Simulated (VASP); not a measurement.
# Which magnetic order does Mn3O4 (Hausmannite) take?

Aim: compare collinear orders of Mn3O4 (Hausmannite). The start is a cell from a database of measured crystal structures.

Method: PBE, DFT+U (Mn d 4 eV), spin-polarised, from parallel moments; plane waves and PAW (Mn_pv, O), in the first sound run; inputs show where later runs differ, in VASP 6.6.1.

**1. Set-up**

Symmetry: I4_1/amd, No. 141, tetragonal system. Conventional cell: a = 5.765 Å, b = 5.765 Å, c = 9.442 Å, α = 90.00°, β = 90.00°, γ = 90.00°. Mn has 4 O at 2.04 Å nearest. Nearest to Mn lie 6 O at 1.93 to 2.28 Å. Nearest to O lie 4 Mn at 1.93 to 2.28 Å. Farther neighbours and most contacts between anions are not listed.

As a file:

```
Mn O
1.0
    -2.88250    2.88250    4.72100
     2.88250   -2.88250    4.72100
     2.88250    2.88250   -4.72100
Mn O
6 8
Direct
  0.00000 0.00000 0.00000
  0.75000 0.25000 0.50000
  0.87500 0.62500 0.25000
  0.37500 0.62500 0.25000
  0.37500 0.62500 0.75000
  0.37500 0.12500 0.75000
  0.60610 0.38390 0.22220
  0.13390 0.41170 0.27780
  0.16170 0.38390 0.77780
  0.13390 0.85610 0.72220
  0.14390 0.86610 0.27780
  0.61610 0.39390 0.77780
  0.58830 0.86610 0.72220
  0.61610 0.83830 0.22220
```

**2. Magnetic order, start order ferro**

Each run starts from other signs of the moments at the same geometry and cutoff; gentle mixing helps it keep them. Any wave vector in a name is a fraction of the reciprocal vectors of the first cell as typed.

Input file INCAR:

```
SYSTEM = Mn3O4
PREC = Normal
ENCUT = 480
EDIFF = 1E-06
NELM = 150
ISMEAR = -1
SIGMA = 0.05
LREAL = .FALSE.
ALGO = Normal
GGA = PE
NBANDS = 85
ISPIN = 2
MAGMOM = 4.5 4.5 4.5 4.5 4.5 4.5 0 0 0 0 0 0 0 0
LDAU = .TRUE.
LDAUTYPE = 2
LDAUL = 2 -1
LDAUU = 4 0
LDAUJ = 0 0
LDAUPRINT = 1
LASPH = .TRUE.
LMAXMIX = 4
LORBIT = 11
LWAVE = .FALSE.
LCHARG = .TRUE.
KPAR = 4
AMIX = 0.2
BMIX = 1E-04
AMIX_MAG = 0.8
BMIX_MAG = 1E-04
```

Input file POSCAR:

```
Mn3O4
1.0
   -2.8825000000      2.8825000000      4.7210000000
    2.8825000000     -2.8825000000      4.7210000000
    2.8825000000      2.8825000000     -4.7210000000
Mn O
6 8
Direct
    0.0000000000      0.0000000000      0.0000000000
    0.7500000000      0.2500000000      0.5000000000
    0.8750000000      0.6250000000      0.2500000000
    0.3750000000      0.6250000000      0.2500000000
    0.3750000000      0.6250000000      0.7500000000
    0.3750000000      0.1250000000      0.7500000000
    0.6061000000      0.3839000000      0.2222000000
    0.1339000000      0.4117000000      0.2778000000
    0.1617000000      0.3839000000      0.7778000000
    0.1339000000      0.8561000000      0.7222000000
    0.1439000000      0.8661000000      0.2778000000
    0.6161000000      0.3939000000      0.7778000000
    0.5883000000      0.8661000000      0.7222000000
    0.6161000000      0.8383000000      0.2222000000
```

Input file KPOINTS:

```
Automatic mesh
0
Gamma
6 6 6
0 0 0
```

The projector-augmented-wave data sets are Mn_pv and O (PBE family, release 64).

The run is started by

```console
mpirun -np 4 vasp_std
```

Output:

```text
[banner, memory and clock lines left out]
running    4 mpi-ranks, on    1 nodes
 distrk:  each k-point on    1 cores,    4 groups
 distr:  one band on    1 cores,    1 groups

 POSCAR found type information on POSCAR MnO
 POSCAR found :  2 types and      14 ions
 LDA part: xc-table for (Slater+PW92), standard interpolation
 POSCAR, INCAR and KPOINTS ok, starting setup
 FFT: planning ... GRIDC
 FFT: planning ... GRID_SOFT
 FFT: planning ... GRID
 WAVECAR not read
 entering main loop
       N       E                     dE             d eps       ncg     rms          rms(c)
DAV:   1     0.182145309665E+04    0.18215E+04   -0.64671E+04 10512   0.171E+03
DAV:   2     0.132508410928E+03   -0.16889E+04   -0.15496E+04 10388   0.529E+02
DAV:   3    -0.109991270427E+03   -0.24250E+03   -0.23369E+03 11246   0.203E+02
DAV:   4    -0.122365743388E+03   -0.12374E+02   -0.12244E+02 11444   0.445E+01
DAV:   5    -0.122555865992E+03   -0.19012E+00   -0.18970E+00 11137   0.609E+00    0.511E+01
DAV:   6    -0.107426938249E+03    0.15129E+02   -0.45977E+01 12769   0.401E+01    0.372E+01
DAV:   7    -0.106316989835E+03    0.11099E+01   -0.21203E+01 13032   0.246E+01    0.316E+01
DAV:   8    -0.106368856522E+03   -0.51867E-01   -0.46038E+00 11237   0.176E+01    0.214E+01
DAV:   9    -0.106396997389E+03   -0.28141E-01   -0.19657E+00 11830   0.157E+01    0.165E+01
DAV:  10    -0.106197374941E+03    0.19962E+00   -0.64196E-01 11663   0.739E+00    0.308E+00
DAV:  11    -0.106200273981E+03   -0.28990E-02   -0.20677E-01 12642   0.249E+00    0.705E-01
DAV:  12    -0.106199870621E+03    0.40336E-03   -0.20133E-02 10783   0.840E-01    0.608E-01
DAV:  13    -0.106199102989E+03    0.76763E-03   -0.68765E-03 11003   0.678E-01    0.595E-01
DAV:  14    -0.106198845198E+03    0.25779E-03   -0.45220E-03 12298   0.418E-01    0.172E-01
DAV:  15    -0.106198725794E+03    0.11940E-03   -0.66624E-04 11008   0.144E-01    0.144E-01
DAV:  16    -0.106198674029E+03    0.51765E-04   -0.72449E-04 11843   0.129E-01    0.485E-02
DAV:  17    -0.106198670128E+03    0.39010E-05   -0.42217E-05 10650   0.335E-02    0.223E-02
DAV:  18    -0.106198666924E+03    0.32042E-05   -0.19282E-05 10099   0.151E-02    0.972E-03
DAV:  19    -0.106198666834E+03    0.89993E-07   -0.14742E-06  6136   0.877E-03
   1 F= -.10619867E+03 E0= -.10619866E+03  d E =-.760894E-05  mag=    26.0000
```

Elapsed: 93 s, on 4 MPI ranks of Intel Xeon 6975P-C (Granite Rapids), shared host; peak memory 2.2 GiB.

The logs omit lines about the potential files and the build; timing stands in the text.

OUTCAR, selected parts (step 2):

```text
ion  position               nearest neighbor table
   1  0.000  0.000  0.000-  10 2.04  11 2.04   8 2.04  13 2.04
   2  0.750  0.250  0.500-   7 2.04  12 2.04   9 2.04  14 2.04
   3  0.875  0.625  0.250-   8 1.93  14 1.93  12 1.93  10 1.93   7 2.28  11 2.28   5 2.88   5 2.88
                             6 3.12   4 3.12   4 3.12   6 3.12
   4  0.375  0.625  0.250-   7 1.93  11 1.93   9 1.93  13 1.93   8 2.28  14 2.28   6 2.88   6 2.88
                             3 3.12   5 3.12   5 3.12   3 3.12
   5  0.375  0.625  0.750-  10 1.93  12 1.93   8 1.93  14 1.93  13 2.28   9 2.28   3 2.88   3 2.88
                             6 3.12   4 3.12   6 3.12   4 3.12
   6  0.375  0.125  0.750-   9 1.93  13 1.93  11 1.93   7 1.93  12 2.28  10 2.28   4 2.88   4 2.88
                             5 3.12   5 3.12   3 3.12   3 3.12
   7  0.606  0.384  0.222-   4 1.93   6 1.93   2 2.04   3 2.28
   8  0.134  0.412  0.278-   3 1.93   5 1.93   1 2.04   4 2.28
   9  0.162  0.384  0.778-   6 1.93   4 1.93   2 2.04   5 2.28
  10  0.134  0.856  0.722-   3 1.93   5 1.93   1 2.04   6 2.28
  11  0.144  0.866  0.278-   4 1.93   6 1.93   1 2.04   3 2.28
  12  0.616  0.394  0.778-   3 1.93   5 1.93   2 2.04   6 2.28
  13  0.588  0.866  0.722-   6 1.93   4 1.93   1 2.04   5 2.28
  14  0.616  0.838  0.222-   3 1.93   5 1.93   2 2.04   4 2.28

  LATTYP: Found a body centered tetragonal cell.
 ALAT       =     5.7650000000
 C/A-ratio  =     1.6378143972

 Subroutine GETGRP returns: Found 16 space group operations
 (whereof  8 operations were pure point group operations)

The static configuration has the point symmetry D_2d.
 The point group associated with its full space group is D_4h.

 Found     30 irreducible k-points:

   k-points           NKPTS =     30   k-points in BZ     NKDIM =     30   number of bands    NBANDS=     85

   dimension x,y,z NGX =    36 NGY =   36 NGZ =   36
   dimension x,y,z NGXF=    72 NGYF=   72 NGZF=   72

   ENCUT  =  480.0 eV  35.28 Ry    5.94 a.u.  11.14 11.14 11.14*2*pi/ulx,y,z

   NELECT =     126.0000    total number of electrons

 k-points in reciprocal lattice and weights: Automatic mesh
   0.00000000  0.00000000  0.00000000       0.005
   0.16666667  0.00000000 -0.00000000       0.037
   0.33333333 -0.00000000  0.00000000       0.037
   0.50000000  0.00000000  0.00000000       0.019
   0.16666667  0.16666667 -0.00000000       0.037
   0.33333333  0.16666667  0.00000000       0.074
   0.50000000  0.16666667  0.00000000       0.074
  -0.33333333  0.16666667 -0.00000000       0.074
  -0.16666667  0.16666667  0.00000000       0.019
[...]
-0.33333333 -0.33333333  0.33333333       0.009
   0.50000000  0.50000000  0.50000000       0.005

atom =   1  type =  1  l = 2

 onsite density matrix

spin component  1

  0.9387  0.0000 -0.0000  0.0000  0.0000
  0.0000  0.9403  0.0000  0.0000  0.0000
 -0.0000  0.0000  0.9451 -0.0000 -0.0000
  0.0000  0.0000 -0.0000  0.9403 -0.0000
  0.0000  0.0000 -0.0000 -0.0000  0.9542

spin component  2

  0.0191 -0.0000  0.0000 -0.0000 -0.0000
 -0.0000  0.0655 -0.0000  0.0000 -0.0000
  0.0000 -0.0000  0.0235 -0.0000 -0.0000
 -0.0000  0.0000 -0.0000  0.0655 -0.0000
 -0.0000 -0.0000 -0.0000 -0.0000  0.0559

 occupancies and eigenvectors

  o =  0.0191  v =  0.0000  0.0000  0.0000  0.0000  0.0000  1.0000  0.0000  0.0000  0.0000  0.0000      0.0000  0.0000  0.0000  0.0000  0.0000  0.0000  0.0000  0.0000  0.0000  0.0000
  o =  0.0235  v =  0.0000  0.0000  0.0000  0.0000  0.0000  0.0000  0.0000  1.0000  0.0000  0.0000      0.0000  0.0000  0.0000  0.0000  0.0000  0.0000  0.0000  0.0000  0.0000  0.0000
  o =  0.0559  v =  0.0000  0.0000  0.0000  0.0000  0.0000  0.0000  0.0000 -0.0000 -0.0000  1.0000      0.0000  0.0000  0.0000  0.0000  0.0000  0.0000  0.0000  0.0000  0.0000  0.0000
  o =  0.0655  v =  0.0000  0.0000  0.0000  0.0000  0.0000  0.0000  0.0245  0.0000 -0.9997  0.0000      0.0000  0.0000  0.0000  0.0000  0.0000  0.0000  0.0000  0.0000  0.0000  0.0000
  o =  0.0655  v =  0.0000  0.0000  0.0000  0.0000  0.0000  0.0000 -0.9997  0.0000 -0.0245  0.0000      0.0000  0.0000  0.0000  0.0000  0.0000  0.0000  0.0000  0.0000  0.0000  0.0000
  o =  0.9387  v =  1.0000  0.0000  0.0000  0.0000  0.0000  0.0000  0.0000  0.0000  0.0000  0.0000      0.0000  0.0000  0.0000  0.0000  0.0000  0.0000  0.0000  0.0000  0.0000  0.0000
  o =  0.9403  v =  0.0000 -0.7268  0.0000 -0.6869  0.0000  0.0000  0.0000  0.0000  0.0000  0.0000      0.0000  0.0000  0.0000  0.0000  0.0000  0.0000  0.0000  0.0000  0.0000  0.0000
  o =  0.9403  v =  0.0000 -0.6869  0.0000  0.7268  0.0000  0.0000  0.0000  0.0000  0.0000  0.0000      0.0000  0.0000  0.0000  0.0000  0.0000  0.0000  0.0000  0.0000  0.0000  0.0000
  o =  0.9451  v =  0.0000 -0.0000 -1.0000  0.0000 -0.0000  0.0000  0.0000  0.0000  0.0000  0.0000      0.0000  0.0000  0.0000  0.0000  0.0000  0.0000  0.0000  0.0000  0.0000  0.0000
  o =  0.9542  v =  0.0000 -0.0000  0.0000  0.0000 -1.0000  0.0000  0.0000  0.0000  0.0000  0.0000      0.0000  0.0000  0.0000  0.0000  0.0000  0.0000  0.0000  0.0000  0.0000  0.0000

atom =   2  type =  1  l = 2

 onsite density matrix

spin component  1

  0.9387 -0.0000 -0.0000  0.0000  0.0000
 -0.0000  0.9403 -0.0000  0.0000  0.0000
 -0.0000 -0.0000  0.9451 -0.0000  0.0000
  0.0000  0.0000 -0.0000  0.9403  0.0000
  0.0000  0.0000  0.0000  0.0000  0.9542

spin component  2

  0.0191 -0.0000  0.0000 -0.0000 -0.0000
 -0.0000  0.0655 -0.0000  0.0000 -0.0000
  0.0000 -0.0000  0.0235 -0.0000  0.0000
 -0.0000  0.0000 -0.0000  0.0655 -0.0000
 -0.0000 -0.0000  0.0000 -0.0000  0.0559

 occupancies and eigenvectors

  o =  0.0191  v =  0.0000  0.0000  0.0000  0.0000  0.0000  1.0000  0.0000  0.0000  0.0000  0.0000      0.0000  0.0000  0.0000  0.0000  0.0000  0.0000  0.0000  0.0000  0.0000  0.0000
  o =  0.0235  v =  0.0000  0.0000  0.0000  0.0000  0.0000  0.0000  0.0000 -1.0000  0.0000  0.0000      0.0000  0.0000  0.0000  0.0000  0.0000  0.0000  0.0000  0.0000  0.0000  0.0000
  o =  0.0559  v =  0.0000  0.0000  0.0000  0.0000  0.0000  0.0000 -0.0000 -0.0000 -0.0000 -1.0000      0.0000  0.0000  0.0000  0.0000  0.0000  0.0000  0.0000  0.0000  0.0000  0.0000
  o =  0.0655  v =  0.0000  0.0000  0.0000  0.0000  0.0000  0.0000  0.0014 -0.0000 -1.0000 -0.0000      0.0000  0.0000  0.0000  0.0000  0.0000  0.0000  0.0000  0.0000  0.0000  0.0000
  o =  0.0655  v =  0.0000  0.0000  0.0000  0.0000  0.0000  0.0000  1.0000  0.0000  0.0014 -0.0000      0.0000  0.0000  0.0000  0.0000  0.0000  0.0000  0.0000  0.0000  0.0000  0.0000
  o =  0.9387  v =  1.0000  0.0000  0.0000  0.0000  0.0000  0.0000  0.0000  0.0000  0.0000  0.0000      0.0000  0.0000  0.0000  0.0000  0.0000  0.0000  0.0000  0.0000  0.0000  0.0000
[...]
o =  0.2589  v =  0.0000  0.0000  0.0000  0.0000  0.0000 -0.9991 -0.0429  0.0000  0.0000 -0.0000      0.0000  0.0000  0.0000  0.0000  0.0000  0.0000  0.0000  0.0000  0.0000  0.0000
  o =  0.5047  v = -0.9993 -0.0371 -0.0000  0.0000 -0.0000  0.0000  0.0000  0.0000  0.0000  0.0000      0.0000  0.0000  0.0000  0.0000  0.0000  0.0000  0.0000  0.0000  0.0000  0.0000
  o =  0.9548  v =  0.0371 -0.9993 -0.0000  0.0000 -0.0000  0.0000  0.0000  0.0000  0.0000  0.0000      0.0000  0.0000  0.0000  0.0000  0.0000  0.0000  0.0000  0.0000  0.0000  0.0000
  o =  0.9565  v =  0.0000  0.0000 -0.0784  0.9964  0.0332  0.0000  0.0000  0.0000  0.0000  0.0000      0.0000  0.0000  0.0000  0.0000  0.0000  0.0000  0.0000  0.0000  0.0000  0.0000
  o =  0.9660  v =  0.0000 -0.0000  0.1342 -0.0225  0.9907  0.0000  0.0000  0.0000  0.0000  0.0000      0.0000  0.0000  0.0000  0.0000  0.0000  0.0000  0.0000  0.0000  0.0000  0.0000
  o =  0.9807  v =  0.0000 -0.0000  0.9879  0.0821 -0.1319  0.0000  0.0000  0.0000  0.0000  0.0000      0.0000  0.0000  0.0000  0.0000  0.0000  0.0000  0.0000  0.0000  0.0000  0.0000

 average (electrostatic) potential at core
       1 -68.4411       2 -68.4411       3 -69.9143       4 -69.9143       5 -69.9143
       6 -69.9143       7 -69.7899       8 -69.7899       9 -69.7899      10 -69.7899
      11 -69.7899      12 -69.7899      13 -69.7899      14 -69.7899

 E-fermi :   5.8360

 spin component 1
 k-point     1 :       0.0000    0.0000    0.0000
  band No.  band energies     occupation
    ...
     72       4.6520      1.00000
     73       5.1541      1.00000
     74       5.1541      1.00000
     75       5.1659      1.00000
     76       5.3995      0.99984
     77       7.1359      0.00000
     78       7.1359      0.00000
     79       7.3680      0.00000
     80       7.5028      0.00000
     81       7.9161      0.00000
    ...

 k-point     2 :       0.1667    0.0000   -0.0000
  band No.  band energies     occupation
    ...
     72       4.6109      1.00000
     73       5.0273      1.00000
     74       5.0622      1.00000
     75       5.1500      1.00000
     76       5.3338      0.99996
     77       7.0203      0.00000
     78       7.0748      0.00000
     79       7.2458      0.00000
     80       7.4474      0.00000
     81       8.3130      0.00000
    ...

 k-point     3 :       0.3333   -0.0000    0.0000
  band No.  band energies     occupation
    ...
     72       4.4640      1.00000
     73       4.7313      1.00000
     74       4.8456      1.00000
     75       4.9614      1.00000
     76       5.3100      0.99997
     77       6.7949      0.00000
     78       6.9342      0.00000
     79       6.9697      0.00000
     80       7.4036      0.00000
     81       9.2009      0.00000
    ...

 k-point     4 :       0.5000    0.0000    0.0000
  band No.  band energies     occupation
    ...
     72       4.1491      1.00000
     73       4.6029      1.00000
     74       4.7175      1.00000
     75       4.8075      1.00000
     76       5.3134      0.99997
     77       6.6836      0.00000
     78       6.8472      0.00000
     79       6.8491      0.00000
     80       7.3876      0.00000
     81       9.9890      0.00000
    ...

 k-point     5 :       0.1667    0.1667   -0.0000
  band No.  band energies     occupation
    ...
     72       4.4679      1.00000
     73       4.8186      1.00000
     74       4.8805      1.00000
     75       5.0859      1.00000
     76       5.2728      0.99999
     77       6.8861      0.00000
     78       7.0180      0.00000
     79       7.1827      0.00000
     80       7.2694      0.00000
     81       8.8551      0.00000
    ...

 k-point     6 :       0.3333    0.1667    0.0000
  band No.  band energies     occupation
    ...
     72       4.2718      1.00000
     73       4.6542      1.00000
     74       4.7182      1.00000
     75       4.9064      1.00000
     76       5.2423      0.99999
     77       6.6603      0.00000
     78       6.8403      0.00000
     79       6.8991      0.00000
     80       7.1699      0.00000
     81       9.7600      0.00000
    ...

  Total       11.7768466     11.7768466      6.4741842      0.0000000      0.0000000      0.0000000
  in kB      120.2560619    120.2560619     66.1093691      0.0000000      0.0000000      0.0000000
  external PRESSURE =     102.2071643 kB  Pullay stress =       0.0000000 kB

  energy-cutoff  :      480.00
  volume of cell :      156.90
      direct lattice vectors                 reciprocal lattice vectors
    -2.882500000  2.882500000  4.721000000     0.000000000  0.173460538  0.105909765
     2.882500000 -2.882500000  4.721000000     0.173460538  0.000000000  0.105909765
     2.882500000  2.882500000 -4.721000000     0.173460538  0.173460538  0.000000000

 POSITION                                       TOTAL-FORCE (eV/Angst)
 -----------------------------------------------------------------------------------
      0.00000      0.00000      0.00000        -0.000000      0.000000      0.000000
      0.00000      2.88250      2.36050        -0.000000      0.000000      0.000000
      0.00000      1.44125      5.90125        -0.000000      0.000000      0.000000
      1.44125     -0.00000      3.54075        -0.000000      0.000000      0.000000
      2.88250      1.44125      1.18025        -0.000000      0.000000      0.000000
      1.44125      2.88250     -1.18025        -0.000000      0.000000      0.000000
      0.00000      1.28098      3.62478        -0.000000      0.494199      0.012431
      1.60152     -0.00000      1.26428        -0.494199      0.000000      0.012431
      2.88250      1.60152     -1.09622        -0.000000     -0.494199      0.012431
      4.16348      0.00000      1.26428         0.494199      0.000000      0.012431
      2.88250     -1.28098      3.45672         0.000000     -0.494199     -0.012431
      1.60152      2.88250      1.09622        -0.494199      0.000000     -0.012431
      2.88250      1.28098      3.45672        -0.000000      0.494199     -0.012431
      1.28098      0.00000      5.81722         0.494199      0.000000     -0.012431
 -----------------------------------------------------------------------------------
    total drift:                               -0.000000      0.000000     -0.000000

  FREE ENERGIE OF THE ION-ELECTRON SYSTEM (eV)
  ---------------------------------------------------
  free  energy   TOTEN  =      -106.1986668337 eV

  energy  without entropy=     -106.1986592248  energy(sigma->0) =     -106.19866303

 total charge
# of ion       s       p       d       tot
------------------------------------------
    1        0.233   6.224   4.927  11.385
    2        0.233   6.224   4.927  11.385
    3        0.304   6.345   4.854  11.503
    4        0.304   6.345   4.854  11.503
    5        0.304   6.345   4.854  11.503
    6        0.304   6.345   4.854  11.503
    7        1.564   3.497   0.000   5.061
    8        1.564   3.497   0.000   5.061
    9        1.564   3.497   0.000   5.061
   10        1.564   3.497   0.000   5.061
   11        1.564   3.497   0.000   5.061
   12        1.564   3.497   0.000   5.061
   13        1.564   3.497   0.000   5.061
   14        1.564   3.497   0.000   5.061
--------------------------------------------------
tot         14.196  65.800  29.273 109.269

 magnetization (x)
# of ion       s       p       d       tot
------------------------------------------
    1        0.035   0.056   4.480   4.571
    2        0.035   0.056   4.480   4.571
    3        0.042   0.036   3.839   3.917
    4        0.042   0.036   3.839   3.917
    5        0.042   0.036   3.839   3.917
    6        0.042   0.036   3.839   3.917
    7        0.008   0.015   0.000   0.023
    8        0.008   0.015   0.000   0.023
    9        0.008   0.015   0.000   0.023
   10        0.008   0.015   0.000   0.023
   11        0.008   0.015   0.000   0.023
   12        0.008   0.015   0.000   0.023
   13        0.008   0.015   0.000   0.023
   14        0.008   0.015   0.000   0.023
--------------------------------------------------
tot          0.299   0.379  24.315  24.994

[... 6 further parts left out ...]
```

The magnetic state follows from one typed start and may not be the lowest. The gap is read on the k-mesh alone, so it is an upper bound where the band edges lie off the mesh.

Numbers from this step:

```yaml
electronic_cycles: 19
electrons: 126
free_energy_toten: -106.1987 eV
fermi_energy: 5.836 eV
moment_of_the_cell_from_the_last_line_of_the_log: 26 μB
metallic: no
gap_on_the_k_mesh: 0.9281 eV
least_direct_gap_on_the_k_mesh: 1.147 eV
```

Spin moment in the PAW sphere by atom:

| atom | spin moment in the PAW sphere (μB) |
| --- | --- |
| Mn1 | 4.57 |
| Mn2 | 4.57 |
| Mn3 | 3.92 |
| Mn4 | 3.92 |
| Mn5 | 3.92 |
| Mn6 | 3.92 |
| O7 | 0.02 |
| O8 | 0.02 |
| O9 | 0.02 |
| O10 | 0.02 |
| O11 | 0.02 |
| O12 | 0.02 |
| O13 | 0.02 |
| O14 | 0.02 |

Force by atom:

```
atom  x (eV/Å)  y (eV/Å)  z (eV/Å)   size
 Mn1     0.000     0.000     0.000  0.000
 Mn2     0.000     0.000     0.000  0.000
 Mn3     0.000     0.000     0.000  0.000
 Mn4     0.000     0.000     0.000  0.000
 Mn5     0.000     0.000     0.000  0.000
 Mn6     0.000     0.000     0.000  0.000
  O7     0.000     0.494     0.012  0.494
  O8    -0.494     0.000     0.012  0.494
  O9     0.000    -0.494     0.012  0.494
 O10     0.494     0.000     0.012  0.494
 O11     0.000    -0.494    -0.012  0.494
 O12    -0.494     0.000    -0.012  0.494
 O13     0.000     0.494    -0.012  0.494
 O14     0.494     0.000    -0.012  0.494
```

[end of part 1 of 3]

[Lines on the potential files, build, host, timing and source positions are cut from VASP's logs without a mark.]

[Logs are printed without paths, hosts, clocks, repeated set-up lines and the standing remarks that a program may print on its own settings, such as how far it seeks lower states.]

[Hosts, paths, dates, database ids (printed as entryN), source tags and the programs' standing remarks are cut or masked in the printed files.]

[Runs that stopped without an error message from VASP are left out.]

[In band tables of VASP the shares of atoms and orbitals are scaled to a sum of 1 inside the atoms' spheres.]
